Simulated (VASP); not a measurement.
# ScPd (Cmmm) in VASP: further runs

ScPd is run at these levels: PBEsol; tasks: single point.

All numbers are computed with VASP 6.6.1; they aren't measurements. Logs are shortened: lines on timing, memory, paths and dates and some standing lists are left out, and cuts for length are marked.

## 1. The cell of the first run

Symmetry: Cmmm, No. 65, orthorhombic system. Conventional cell: a = 4.573 Å, b = 4.713 Å, c = 3.283 Å, α = 90.00°, β = 90.00°, γ = 90.00°. Within 3.7 Å of Sc (site symmetry mmm) lie 8 Pd at 2.81 to 2.87 Å and 6 Sc at 3.28 Å. Pd (site symmetry mmm) has 8 Sc at 2.81 to 2.87 Å and 6 Pd at 3.28 Å within 3.7 Å.

## 2. Single point, PBEsol (strain +0.0300 x Voigt [0, 0, 0, 1, 0, 0])

File INCAR:

```
SYSTEM = ScPd
PREC     = Accurate       ! precision mode
ENCUT    = 520            ! plane-wave cutoff, eV
EDIFF    = 1E-6           ! SCF threshold, eV
ISMEAR   = 0              ! smearing method
SIGMA    = 0.15           ! smearing width, eV
LREAL    = .False.        ! projectors in reciprocal space
LASPH    = .True.         ! aspherical terms in the spheres
NELM     = 60             ! most SCF steps
ALGO     = Fast           ! electronic algorithm
ISIF     = 2              ! what is computed and relaxed
LWAVE    = .False.        ! write WAVECAR
LCHARG   = .True.         ! write CHGCAR
GGA      = PS             ! functional
LELF     = .True.         ! ELF
LVHAR    = .True.       
NBANDS   = 18             ! bands
```

File KPOINTS:

```
regular mesh
0
Gamma
  14 14 14
  0 0 0
```

File POSCAR:

```
ScPd
1.0
    3.2830000000      0.0000000000      0.0000000000
    0.0000000000      3.2830000000      0.0492450000
    0.0000000000      0.0492450000      3.2830000000
Sc Pd
1 1
Direct
    0.5000000000      0.5000000000      0.5000000000
    0.0000000000      0.0000000000      0.0000000000
```

Potentials or basis: VASP PAW PBE potentials, release 64 (Sc_sv, Pd).

Command:

```
cat potpaw_PBE.64/Sc_sv/POTCAR potpaw_PBE.64/Pd/POTCAR > POTCAR
mpirun -np 1 vasp_std > vasp.out
```

OUTCAR:

```text
SYSTEM = ScPd
   PREC = Accurate
   ENCUT = 520
   EDIFF = 1E-6
   ISMEAR = 0
   LREAL = .False.
   LASPH = .True.
   NELM = 60
   ISIF = 2
   GGA = PS

 ion  position               nearest neighbor table
   1  0.500  0.500  0.500-   2 2.81   2 2.81   2 2.81   2 2.81   2 2.87   2 2.87   2 2.87   2 2.87

   2  0.000  0.000  0.000-   1 2.81   1 2.81   1 2.81   1 2.81   1 2.87   1 2.87   1 2.87   1 2.87

  LATTYP: Found a base centered orthorhombic cell.
 ALAT       =     4.5732201784
 B/A-ratio  =     1.0304568528
 C/A-ratio  =     0.7178749048

  Lattice vectors:

 A1 = (   0.0000000000,  -0.0492450000,  -3.2830000000)
 A2 = (   0.0000000000,   3.2830000000,   0.0492450000)
 A3 = (   3.2830000000,   0.0000000000,   0.0000000000)

Analysis of symmetry for initial positions (statically):
=====================================================================
 Subroutine PRICEL returns:
 Original cell was already a primitive cell.

 Routine SETGRP: Setting up the symmetry group for a
 base centered orthorhombic supercell.

 Subroutine GETGRP returns: Found  8 space group operations
 (whereof  8 operations were pure point group operations)
 out of a pool of  8 trial point group operations.

The static configuration has the point symmetry D_2h.

Analysis of symmetry for dynamics (positions and initial velocities):
=====================================================================
 Subroutine PRICEL returns:
 Original cell was already a primitive cell.

 Routine SETGRP: Setting up the symmetry group for a
 base centered orthorhombic supercell.

 Subroutine GETGRP returns: Found  8 space group operations
 (whereof  8 operations were pure point group operations)
 out of a pool of  8 trial point group operations.

The dynamic configuration has the point symmetry D_2h.

 Subroutine INISYM returns: Found  8 space group operations
 (whereof  8 operations are pure point group operations),
 and found     1 'primitive' translations

----------------------------------------------------------------------------------------

                                     Primitive cell

  volume of cell :      35.3765

  direct lattice vectors                    reciprocal lattice vectors
     3.283000000  0.000000000  0.000000000     0.304599452  0.000000000  0.000000000
[... 81 lines left out ...]
   LNONCOLLINEAR =      F non collinear calculations
   LSORBIT =      F    spin-orbit coupling
   LASPH  =      T    aspherical Exc in radial PAW
   ENCUT  =  520.0 eV  38.22 Ry    6.18 a.u.   6.10  6.10  6.10*2*pi/ulx,y,z
   NELM   =     60;   NELMIN=  2; NELMDL= -5     # of ELM steps
   EDIFF  = 0.1E-05   stopping-criterion for ELM
   LREAL  =      F    real-space projection
   EDIFFG = 0.1E-04   stopping-criterion for IOM
   NSW    =      0    number of steps for IOM
   IBRION =     -1    ionic relax: 0-MD 1-quasi-New 2-CG
   NFREE  =      0    steps in history (QN), initial steepest desc. (CG)
   ISIF   =      2    stress and relaxation
   ISYM   =      2    0-nonsym 1-usesym 2-fastsym
   POTIM  = 0.5000    time-step for ionic-motion
   TEBEG  =    0.0;   TEEND  =   0.0 temperature during run
   PSTRESS=    0.0 pullay stress
   NELECT =      21.0000    total number of electrons
   NUPDOWN=      -1.0000    fix difference up-down
   EMIN   =  10.00;   EMAX   =-10.00  energy-range for DOS
   EFERMI =   0.00;   METHOD = LEGACY
   ISMEAR =     0;   SIGMA  =   0.15  broadening in eV -4-tet -1-fermi 0-gaus
   EFERMI_NEDOS =   21; number of points for ismear=-14 and -15
   IALGO  =     68    algorithm
   IMIX   =      4    mixing-type and parameters
     AMIX     =   0.40;   BMIX     =  1.00
     AMIX_MAG =   1.60;   BMIX_MAG =  1.00
  volume/ion in A,a.u.               =      17.69       119.37
  Fermi-wavevector in a.u.,A,eV,Ry     =   1.375866  2.600011 25.755945  1.893009
  Thomas-Fermi vector in A             =   2.501163
   LORBIT       =      0    0 simple, 1 ext, 2 COOP (PROOUT), +10 PAW based schemes
   GGA     = PS    functional components
   LHFCALC =     F    Hartree Fock is set to
   AEXX    =    0.0000 exact exchange contribution
   IVDW    =     0    specifies the selected vdW correction
   LEPSILON=     F    determine dielectric tensor
   LRPA    =     F    only Hartree local field effects (RPA)
 non-spin polarized calculation
 RMM-DIIS sequential band-by-band and
 Gauss-broadening in eV      SIGMA  =   0.15
  energy-cutoff  :      520.00
  volume of cell :       35.38
 maximum number of plane-waves:       969
   NGX = 13   NGY = 13   NGZ = 13

 number of electron      21.0000003 magnetization

 Free energy of the ion-electron system (eV)
  ---------------------------------------------------
  ext. energy  EPLUGINS =         0.00000000
  ---------------------------------------------------
  free energy    TOTEN  =       -14.35298276 eV

  energy without entropy =      -14.34152809  energy(sigma->0) =      -14.34725542

 E-fermi :   7.3177     XC(G=0): -11.8655

 val. band max:        7.3146924070   @ k =   0.1429  -0.4286   0.3571
 cond. band min:       7.3231693301   @ k =   0.5000   0.0000   0.0000
 fundamental gap:      0.0084769231
 Fermi energy:         7.3177148310

 k-point     1 :       0.0000    0.0000    0.0000
  band No.  band energies     occupation
      1     -42.3317      2.00000
      2     -20.9501      2.00000
      3     -20.9478      2.00000
      4     -20.9446      2.00000
      5       0.4936      2.00000
      6       2.5897      2.00000
[... 481 lines left out ...]
      5       2.9144      2.00000
      6       3.4425      2.00000
[... 10 lines left out ...]
     17      18.5074      0.00000
     18      19.4360      0.00000

 [... further k-points ...]

------------------------ aborting loop because EDIFF is reached ----------------------------------------

  FORCE on cell =-STRESS in cart. coord.  units (eV):
  Direction    XX          YY          ZZ          XY          YZ          ZX
  --------------------------------------------------------------------------------------
  -------------------------------------------------------------------------------------
  Total       -0.3475825     -0.3534837     -0.3534837      0.0000000     -0.3160273      0.0000000
  in kB      -15.7417683    -16.0090322    -16.0090322      0.0000000    -14.3126560      0.0000000
  external PRESSURE =     -15.9199442 kB  Pullay stress =       0.0000000 kB

 VOLUME and BASIS-vectors are now :
 -----------------------------------------------------------------------------
  energy-cutoff  :      520.00
  volume of cell :       35.38
      direct lattice vectors                 reciprocal lattice vectors
     3.283000000  0.000000000  0.000000000     0.304599452  0.000000000  0.000000000
     0.000000000  3.283000000  0.049245000     0.000000000  0.304668002 -0.004570020
     0.000000000  0.049245000  3.283000000     0.000000000 -0.004570020  0.304668002

 POSITION                                       TOTAL-FORCE (eV/Angst)
 -----------------------------------------------------------------------------------
      1.64150      1.66612      1.66612         0.000000     -0.000000      0.000000
      0.00000      0.00000      0.00000         0.000000      0.000000      0.000000
 -----------------------------------------------------------------------------------
    total drift:                                0.000000      0.000000     -0.000000

  FREE ENERGIE OF THE ION-ELECTRON SYSTEM (eV)
  ---------------------------------------------------
  free  energy   TOTEN  =       -14.3529827608 eV

  energy  without entropy=      -14.3415280857  energy(sigma->0) =      -14.34725542
```

It took 3.1 min on 1 thread of Intel Xeon Platinum 8259CL at 2.50GHz (Skylake/Cascade Lake), shared host; peak memory 0.39 GiB.

What came out:

| Item | Value |
| --- | --- |
| Free energy | -14.3530 eV |
| Pressure | -1.6 GPa |
| Band gap on the k mesh | zero (an odd number of electrons rules out a gap without spin polarisation) |

Caveat: the cell differs from its parent crystal (strain +0.0300 x Voigt [0, 0, 0, 1, 0, 0]); the PAW data sets were made with another functional, which shifts forces and pressure a little.

[end of part 1 of 2]
